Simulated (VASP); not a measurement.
# K2TiF6: how numerical settings change the zone-centre modes, part 2 of 3

How far do the zone-centre frequencies of K2TiF6 depend on the numerical settings? The starting structure is a measured crystal structure from the Crystallography Open Database.

VASP 6.6.1.

### Step 2. Reference modes (continued)

Level of this step: LDA; plane waves and PAW (Ti_sv, K_sv, F) (VASP).

OUTCAR, selected parts (step 2):

```text
ion  position               nearest neighbor table
   1  0.000  0.000  0.000-   5 1.86   7 1.86   4 1.86   8 1.86   6 1.86   9 1.86
   2  0.667  0.333  0.295-   6 2.67   5 2.67   4 2.67   9 2.79   9 2.79   8 2.79   8 2.79   7 2.79
                             7 2.79   3 3.68   3 3.68   3 3.68
   3  0.333  0.667  0.705-   9 2.67   7 2.67   8 2.67   6 2.79   6 2.79   4 2.79   4 2.79   5 2.79
                             5 2.79   2 3.68   2 3.68   2 3.68
   4  0.839  0.678  0.768-   1 1.86   2 2.67   3 2.79   3 2.79
   5  0.322  0.161  0.768-   1 1.86   2 2.67   3 2.79   3 2.79
   6  0.839  0.161  0.768-   1 1.86   2 2.67   3 2.79   3 2.79
   7  0.678  0.839  0.232-   1 1.86   3 2.67   2 2.79   2 2.79
   8  0.161  0.322  0.232-   1 1.86   3 2.67   2 2.79   2 2.79
   9  0.161  0.839  0.232-   1 1.86   3 2.67   2 2.79   2 2.79

  LATTYP: Found a hexagonal cell.
 ALAT       =     5.5506589853
 C/A-ratio  =     0.7996876674

 Subroutine GETGRP returns: Found 12 space group operations
 (whereof 12 operations were pure point group operations)

The static configuration has the point symmetry D_3d.

 Found     34 irreducible k-points:

   k-points           NKPTS =     34   k-points in BZ     NKDIM =     34   number of bands    NBANDS=     45

   dimension x,y,z NGX =    42 NGY =   42 NGZ =   36
   dimension x,y,z NGXF=    84 NGYF=   84 NGZF=   72

   ENCUT  =  520.0 eV  38.22 Ry    6.18 a.u.  10.32 10.32  8.25*2*pi/ulx,y,z

   NELECT =      72.0000    total number of electrons

 k-points in reciprocal lattice and weights: Automatic mesh
   0.00000000  0.00000000  0.00000000       0.005
   0.16666667 -0.00000000  0.00000000       0.028
   0.33333333 -0.00000000  0.00000000       0.028
   0.50000000 -0.00000000  0.00000000       0.014
   0.16666667  0.16666667  0.00000000       0.028
   0.33333333  0.16666667  0.00000000       0.056
   0.33333333  0.33333333  0.00000000       0.009
   0.00000000  0.00000000  0.16666667       0.009
   0.16666667 -0.00000000  0.16666667       0.028
[...]
0.33333333  0.16666667  0.50000000       0.056
   0.33333333  0.33333333  0.50000000       0.009

 average (electrostatic) potential at core
       1 -81.2237       2 -33.6651       3 -33.6656       4 -77.7581       5 -77.8006
       6 -77.8006       7 -77.8073       8 -77.8092       9 -77.8073

 E-fermi :  -1.9037

 k-point     1 :       0.0000    0.0000    0.0000
  band No.  band energies     occupation
    ...
     32      -2.3573      2.00000
     33      -2.1988      2.00000
     34      -2.1937      2.00000
     35      -2.1768      2.00000
     36      -2.0503      2.00000
     37       2.8874      0.00000
     38       2.9508      0.00000
     39       2.9519      0.00000
     40       5.9310      0.00000
     41       5.9591      0.00000
    ...

 k-point     2 :       0.1667   -0.0000    0.0000
  band No.  band energies     occupation
    ...
     32      -2.3967      2.00000
     33      -2.2494      2.00000
     34      -2.1997      2.00000
     35      -2.1842      2.00000
     36      -2.1009      2.00000
     37       2.9055      0.00000
     38       2.9661      0.00000
     39       2.9969      0.00000
     40       5.8669      0.00000
     41       5.9434      0.00000
    ...

 k-point     3 :       0.3333   -0.0000    0.0000
  band No.  band energies     occupation
    ...
     32      -2.4611      2.00000
     33      -2.3789      2.00000
     34      -2.2850      2.00000
     35      -2.1970      2.00000
     36      -2.1529      2.00000
     37       2.9235      0.00000
     38       3.0096      0.00000
     39       3.0808      0.00000
     40       5.7063      0.00000
     41       5.9509      0.00000
    ...

  Total       -0.0571857     -0.1566230     -0.1308621      0.0000000     -0.1402691      0.0000000
  in kB       -0.7735938     -2.1187589     -1.7702713      0.0000000     -1.8975267      0.0000000
  external PRESSURE =      -1.5542080 kB  Pullay stress =       0.0000000 kB

  energy-cutoff  :      520.00
  volume of cell :      118.44
      direct lattice vectors                 reciprocal lattice vectors
     5.550658985  0.000000000  0.000000000     0.180158789  0.104014725  0.000000000
    -2.775329493  4.807011689  0.000000000     0.000000000  0.208029450  0.000000000
     0.000000000  0.000000000  4.438793537     0.000000000  0.000000000  0.225286441

 POSITION                                       TOTAL-FORCE (eV/Angst)
 -----------------------------------------------------------------------------------
      0.00000      0.00000      0.00000         0.000000     -0.077014     -0.061669
      2.77533      1.60234      1.30990         0.000000     -0.001061     -0.004533
     -0.00000      3.20467      3.12889         0.000000     -0.000162     -0.000546
      2.77533      3.25886      3.39196        -0.000000      0.101161      0.115923
      1.34074      0.77407      3.40696        -0.003032     -0.000367      0.005089
      4.20992      0.77407      3.40696         0.003032     -0.000367      0.005089
      1.43459      4.03294      1.03183         0.012248     -0.005006     -0.023779
      0.00000      1.54815      1.03183         0.000000     -0.012178     -0.011793
     -1.43459      4.03294      1.03183        -0.012248     -0.005006     -0.023779
 -----------------------------------------------------------------------------------
    total drift:                                0.000000      0.000119     -0.000441

  FREE ENERGIE OF THE ION-ELECTRON SYSTEM (eV)
  ---------------------------------------------------
  free  energy   TOTEN  =       -54.5991525398 eV

  energy  without entropy=      -54.5991525398  energy(sigma->0) =      -54.59915254

 Eigenvectors and eigenvalues of the dynamical matrix
 ----------------------------------------------------

   1 f  =   18.432993 THz   115.817909 2PiTHz  614.858455 cm-1    76.232698 meV
             X         Y         Z           dx          dy          dz
      0.000000  0.000000  0.000000    -0.000000    0.000000   -0.000000
      2.775329  1.602337  1.309899     0.000000   -0.000000   -0.011204
     -0.000000  3.204674  3.128894    -0.000000    0.000000    0.011204
      2.775329  3.258864  3.406965    -0.000000    0.331126    0.238705
      1.340735  0.774074  3.406965    -0.286764   -0.165563    0.238705
      4.209924  0.774074  3.406965     0.286764   -0.165563    0.238705
      1.434594  4.032938  1.031829     0.286764    0.165563   -0.238705
      0.000000  1.548148  1.031829     0.000000   -0.331126   -0.238705
     -1.434594  4.032938  1.031829    -0.286764    0.165563   -0.238705

   2 f  =   17.834703 THz   112.058746 2PiTHz  594.901670 cm-1    73.758373 meV
[...]
1.340735  0.774074  3.406965    -0.111598   -0.066116    0.104100
      4.209924  0.774074  3.406965    -0.286508    0.165190   -0.265430
      1.434594  4.032938  1.031829    -0.111598   -0.066116    0.104100
      0.000000  1.548148  1.031829     0.001264    0.201013    0.161331
     -1.434594  4.032938  1.031829    -0.286508    0.165190   -0.265430

   3 f  =   17.834703 THz   112.058746 2PiTHz  594.901670 cm-1    73.758373 meV
             X         Y         Z           dx          dy          dz
      0.000000  0.000000  0.000000    -0.405016   -0.535605   -0.000000
      2.775329  1.602337  1.309899     0.015005    0.019843   -0.000000
     -0.000000  3.204674  3.128894     0.015005    0.019843   -0.000000
      2.775329  3.258864  3.406965    -0.000956    0.265826    0.213348
      1.340735  0.774074  3.406965     0.266174    0.152964   -0.246391
      4.209924  0.774074  3.406965     0.034868   -0.021946    0.033042
      1.434594  4.032938  1.031829     0.266174    0.152964   -0.246391
      0.000000  1.548148  1.031829    -0.000956    0.265826    0.213348
     -1.434594  4.032938  1.031829     0.034868   -0.021946    0.033042

   4 f  =   17.364771 THz   109.106072 2PiTHz  579.226404 cm-1    71.814889 meV
             X         Y         Z           dx          dy          dz
      0.000000  0.000000  0.000000    -0.000000    0.000000    0.614186
      2.775329  1.602337  1.309899     0.000000   -0.000000    0.002277
     -0.000000  3.204674  3.128894     0.000000   -0.000000    0.002277
      2.775329  3.258864  3.406965     0.000000   -0.277498   -0.163673
      1.340735  0.774074  3.406965     0.240320    0.138749   -0.163673
      4.209924  0.774074  3.406965    -0.240320    0.138749   -0.163673
      1.434594  4.032938  1.031829     0.240320    0.138749   -0.163673
      0.000000  1.548148  1.031829     0.000000   -0.277498   -0.163673
     -1.434594  4.032938  1.031829    -0.240320    0.138749   -0.163673

   5 f  =   14.462507 THz    90.870609 2PiTHz  482.417295 cm-1    59.812095 meV
             X         Y         Z           dx          dy          dz
      0.000000  0.000000  0.000000    -0.000000    0.000000    0.000000
      2.775329  1.602337  1.309899     0.006730   -0.005090    0.000000
     -0.000000  3.204674  3.128894    -0.006730    0.005090   -0.000000
      2.775329  3.258864  3.406965    -0.014249   -0.282081   -0.203885
      1.340735  0.774074  3.406965     0.149387    0.105250   -0.131546
      4.209924  0.774074  3.406965     0.403008   -0.230128    0.335431
      1.434594  4.032938  1.031829    -0.149387   -0.105250    0.131546
      0.000000  1.548148  1.031829     0.014249    0.282081    0.203885
     -1.434594  4.032938  1.031829    -0.403008    0.230128   -0.335431

   6 f  =   14.462507 THz    90.870609 2PiTHz  482.417295 cm-1    59.812095 meV
             X         Y         Z           dx          dy          dz
      0.000000  0.000000  0.000000     0.000000   -0.000000   -0.000000
      2.775329  1.602337  1.309899     0.005090    0.006730    0.000000
     -0.000000  3.204674  3.128894    -0.005090   -0.006730   -0.000000
      2.775329  3.258864  3.406965    -0.010775    0.373013    0.269609
      1.340735  0.774074  3.406965     0.376556    0.209377   -0.311374
      4.209924  0.774074  3.406965     0.041178   -0.044243    0.041765
      1.434594  4.032938  1.031829    -0.376556   -0.209377    0.311374
      0.000000  1.548148  1.031829     0.010775   -0.373013   -0.269609
     -1.434594  4.032938  1.031829    -0.041178    0.044243   -0.041765

   7 f  =    8.869707 THz    55.730012 2PiTHz  295.861576 cm-1    36.682144 meV
             X         Y         Z           dx          dy          dz
      0.000000  0.000000  0.000000    -0.000000    0.000000   -0.000000
      2.775329  1.602337  1.309899    -0.000000    0.000000   -0.001919
     -0.000000  3.204674  3.128894     0.000000   -0.000000    0.001919
      2.775329  3.258864  3.406965     0.000000   -0.238748    0.331157
      1.340735  0.774074  3.406965     0.206762    0.119374    0.331157
      4.209924  0.774074  3.406965    -0.206762    0.119374    0.331157
      1.434594  4.032938  1.031829    -0.206762   -0.119374   -0.331157
      0.000000  1.548148  1.031829    -0.000000    0.238748   -0.331157
     -1.434594  4.032938  1.031829     0.206762   -0.119374   -0.331157

   8 f  =    8.665005 THz    54.443835 2PiTHz  289.033470 cm-1    35.835567 meV
             X         Y         Z           dx          dy          dz
      0.000000  0.000000  0.000000    -0.444758    0.336337   -0.000000
      2.775329  1.602337  1.309899     0.072569   -0.054879    0.000000
     -0.000000  3.204674  3.128894     0.072569   -0.054879    0.000000
      2.775329  3.258864  3.406965     0.251175    0.064607    0.203234
      1.340735  0.774074  3.406965     0.108943   -0.272063    0.131126
      4.209924  0.774074  3.406965    -0.111506    0.019449   -0.334360
      1.434594  4.032938  1.031829     0.108943   -0.272063    0.131126
      0.000000  1.548148  1.031829     0.251175    0.064607    0.203234
     -1.434594  4.032938  1.031829    -0.111506    0.019449   -0.334360

   9 f  =    8.665005 THz    54.443835 2PiTHz  289.033470 cm-1    35.835567 meV
             X         Y         Z           dx          dy          dz
      0.000000  0.000000  0.000000    -0.336337   -0.444758   -0.000000
      2.775329  1.602337  1.309899     0.054879    0.072569    0.000000
     -0.000000  3.204674  3.128894     0.054879    0.072569    0.000000
      2.775329  3.258864  3.406965     0.189945   -0.085434   -0.268748
      1.340735  0.774074  3.406965    -0.146725    0.056799    0.310380
      4.209924  0.774074  3.406965     0.144787    0.277247   -0.041632
      1.434594  4.032938  1.031829    -0.146725    0.056799    0.310380
      0.000000  1.548148  1.031829     0.189945   -0.085434   -0.268748
     -1.434594  4.032938  1.031829     0.144787    0.277247   -0.041632

  10 f  =    8.484211 THz    53.307868 2PiTHz  283.002805 cm-1    35.087860 meV
             X         Y         Z           dx          dy          dz
      0.000000  0.000000  0.000000    -0.000000   -0.000000    0.000000
      2.775329  1.602337  1.309899     0.008438   -0.006381    0.000000
     -0.000000  3.204674  3.128894    -0.008438    0.006381   -0.000000
      2.775329  3.258864  3.406965    -0.412916   -0.082187    0.130318
      1.340735  0.774074  3.406965    -0.192534    0.439518    0.084070
      4.209924  0.774074  3.406965     0.149085   -0.012191   -0.214388
    [... 204 further lines ...]
      1.434594  4.032938  1.031829    -0.000057   -0.000033    0.281389
      0.000000  1.548148  1.031829     0.000000    0.000066    0.281389
     -1.434594  4.032938  1.031829     0.000057   -0.000033    0.281389

 ELASTIC MODULI CONTR FROM IONIC RELAXATION (kBar)
 Direction    XX          YY          ZZ          XY          YZ          ZX
 --------------------------------------------------------------------------------
 XX        -896.1043   -321.7472   -512.1622      0.0000    202.5807     -0.0000
 YY        -321.7472   -896.1043   -512.1622      0.0000   -202.5807      0.0000
 ZZ        -512.1622   -512.1622   -696.2473      0.0000     -0.0000     -0.0000
 XY           0.0000      0.0000      0.0000   -287.1785      0.0000    202.5807
 YZ         202.5807   -202.5807      0.0000      0.0000   -545.6150      0.0000
 ZX          -0.0000      0.0000     -0.0000    202.5807      0.0000   -545.6151
 --------------------------------------------------------------------------------

 total charge
# of ion       s       p       d       tot
------------------------------------------
    1        2.240   6.357   1.759  10.357
    2        1.952   5.570   0.027   7.550
    3        1.952   5.570   0.027   7.550
    4        1.733   4.342   0.000   6.075
    5        1.733   4.342   0.000   6.075
    6        1.733   4.342   0.000   6.075
    7        1.733   4.342   0.000   6.075
    8        1.733   4.342   0.000   6.075
    9        1.733   4.342   0.000   6.075
--------------------------------------------------
tot         16.543  43.548   1.814  61.906

[... 3 further parts left out ...]
```

The last energy, forces, stress and levels in OUTCAR belong to the last displaced cell, not to the cell of POSCAR.

Reference: the zone-centre modes are at the top A1g (3) 614.9, Eu (4) 594.9, A2u (3) 579.2, Eg (4) 482.4 cm⁻¹, at the bottom A2u (1) 127.7, A1g (1) 123.6, Eg (1) 91.8, A2g 63.2 cm⁻¹, with 8 more of the listed ones between.

### Step 3. Modes with a 3×3×3 mesh

Against step 2 the input has a 3×3×3 mesh (also changed: KPAR).

The input, INCAR:

```
SYSTEM = K2TiF6
PREC = Accurate
ENCUT = 520
EDIFF = 1E-08
NELM = 100
ISMEAR = 0
SIGMA = 0.03
LREAL = .FALSE.
ALGO = Normal
GGA = CA
NBANDS = 45
LASPH = .TRUE.
LORBIT = 11
LWAVE = .FALSE.
LCHARG = .FALSE.
KPAR = 2
IBRION = 6
NFREE = 2
POTIM = 0.015
NSW = 1
ISIF = 2
```

The input, POSCAR:

```
K2TiF6
1.0
    5.5506589853      0.0000000000      0.0000000000
   -2.7753294927      4.8070116890      0.0000000000
    0.0000000000      0.0000000000      4.4387935366
Ti K F
1 2 6
Direct
    0.0000000000      0.0000000000      0.0000000000
    0.6666666667      0.3333333333      0.2951025822
    0.3333333333      0.6666666667      0.7048974178
    0.8389698239      0.6779396479      0.7675429836
    0.3220603521      0.1610301761      0.7675429836
    0.8389698239      0.1610301761      0.7675429836
    0.6779396479      0.8389698239      0.2324570164
    0.1610301761      0.3220603521      0.2324570164
    0.1610301761      0.8389698239      0.2324570164
```

The input, KPOINTS:

```
Automatic mesh
0
Gamma
3 3 3
0 0 0
```

Potentials, in the order of the species: Ti_sv, K_sv and F (LDA family, release 64).

The run is started by

```bash
> mpirun -np 16 vasp_std
```

Output:

```text
[banner, memory and clock lines left out]
running   16 mpi-ranks, on    1 nodes
[...]
[... a notice as in an earlier step ...]

 LDA part: xc-table for (Slater(with rela. corr.)+CA(PZ))
 , standard interpolation
|                                                                             |
|           W    W    AA    RRRRR   N    N  II  N    N   GGGG   !!!           |
|           W    W   A  A   R    R  NN   N  II  NN   N  G    G  !!!           |
|           W    W  A    A  R    R  N N  N  II  N N  N  G       !!!           |
|           W WW W  AAAAAA  RRRRR   N  N N  II  N  N N  G  GGG   !            |
|           WW  WW  A    A  R   R   N   NN  II  N   NN  G    G                |
|           W    W  A    A  R    R  N    N  II  N    N   GGGG   !!!           |
|                                                                             |
|     The number of bands has been changed from the values supplied in        |
|     The orbitals not found in the WAVECAR file will be initialized with     |
[...]
DAV:  16    -0.545999885399E+02    0.13613E-05   -0.18244E-06   800   0.179E-02    0.548E-04
DAV:  17    -0.545999885588E+02   -0.18960E-07   -0.16895E-07   880   0.197E-03    0.703E-04
DAV:  18    -0.545999885584E+02    0.38199E-09   -0.64780E-09   608   0.494E-04
   1 F= -.54599989E+02 E0= -.54599989E+02  d E =-.112902E-43
[... from here on, the cycles between the ionic steps are left out ...]
   2 F= -.54596298E+02 E0= -.54596298E+02  d E =-.201892E-41
   3 F= -.54596298E+02 E0= -.54596298E+02  d E =-.200686E-41
   4 F= -.54597046E+02 E0= -.54597046E+02  d E =-.560963E-42
   5 F= -.54597046E+02 E0= -.54597046E+02  d E =-.561216E-42
   6 F= -.54599701E+02 E0= -.54599701E+02  d E =-.132336E-43
   7 F= -.54599701E+02 E0= -.54599701E+02  d E =-.132046E-43
   8 F= -.54599764E+02 E0= -.54599764E+02  d E =-.578110E-40
   9 F= -.54599782E+02 E0= -.54599782E+02  d E =-.155654E-47
  10 F= -.54599664E+02 E0= -.54599664E+02  d E =-.158497E-43
  11 F= -.54599664E+02 E0= -.54599664E+02  d E =-.158910E-43
  12 F= -.54598577E+02 E0= -.54598577E+02  d E =-.553361E-42
  13 F= -.54598656E+02 E0= -.54598656E+02  d E =-.275927E-44
  14 F= -.54599072E+02 E0= -.54599072E+02  d E =-.151416E-44
  15 F= -.54599125E+02 E0= -.54599125E+02  d E =-.576925E-42
 Finite differences progress:
  Degree of freedom:   7/  7
  Displacement:        2/  2
  Total:              14/ 14
```

Run time: 29 s. Hardware: 16 MPI ranks of Intel Xeon 6975P-C (Granite Rapids), shared host; peak memory 3.6 GiB; 7.4 min of CPU time.

OUTCAR, selected parts (step 3):

```text
  Total       -0.0550858     -0.1547115     -0.1258145      0.0000000     -0.1403364      0.0000000
  in kB       -0.7451879     -2.0929000     -1.7019883      0.0000000     -1.8984372      0.0000000
  external PRESSURE =      -1.5133587 kB  Pullay stress =       0.0000000 kB

 POSITION                                       TOTAL-FORCE (eV/Angst)
 -----------------------------------------------------------------------------------
      0.00000      0.00000      0.00000         0.000000     -0.076972     -0.061651
      2.77533      1.60234      1.30990         0.000000     -0.001075     -0.004547
     -0.00000      3.20467      3.12889         0.000000     -0.000178     -0.000591
      2.77533      3.25886      3.39196        -0.000000      0.101285      0.116218
      1.34074      0.77407      3.40696        -0.003117     -0.000424      0.005172
      4.20992      0.77407      3.40696         0.003117     -0.000424      0.005172
      1.43459      4.03294      1.03183         0.012346     -0.004954     -0.023911
      0.00000      1.54815      1.03183         0.000000     -0.012304     -0.011951
     -1.43459      4.03294      1.03183        -0.012346     -0.004954     -0.023911
 -----------------------------------------------------------------------------------
    total drift:                                0.000000      0.000246     -0.000212

  FREE ENERGIE OF THE ION-ELECTRON SYSTEM (eV)
  ---------------------------------------------------
  free  energy   TOTEN  =       -54.5991250353 eV

  energy  without entropy=      -54.5991250353  energy(sigma->0) =      -54.59912504

[... 1 part as in an earlier step ...]

[... 2 further parts left out ...]
[key lines of the parts left out:]
E-fermi :  -1.7576
```

The log as kept lacks single lines of electronic cycles.

The last energy, forces and stress in OUTCAR belong to the last displaced cell, not to that of POSCAR.

With a 3×3×3 mesh the modes are at the top A1g (3) 614.9, Eu (4) 594.9 cm⁻¹, at the bottom Eg (1) 92.2, A2g 63.2 cm⁻¹, with 12 more of the listed ones between; the largest shift is +0.4 cm⁻¹, in Eg (1), from the reference.

(Continued in part 3 of 3.)

[Lines on the potential files, build, host, timing and source positions are cut from VASP's logs without a mark.]

[Logs are printed without paths, hosts, clocks, repeated set-up lines and the standing remarks that a program may print on its own settings, such as how far it seeks lower states.]

[Hosts, paths, dates, database ids (printed as entryN), source tags and the programs' standing remarks are cut or masked in the printed files.]
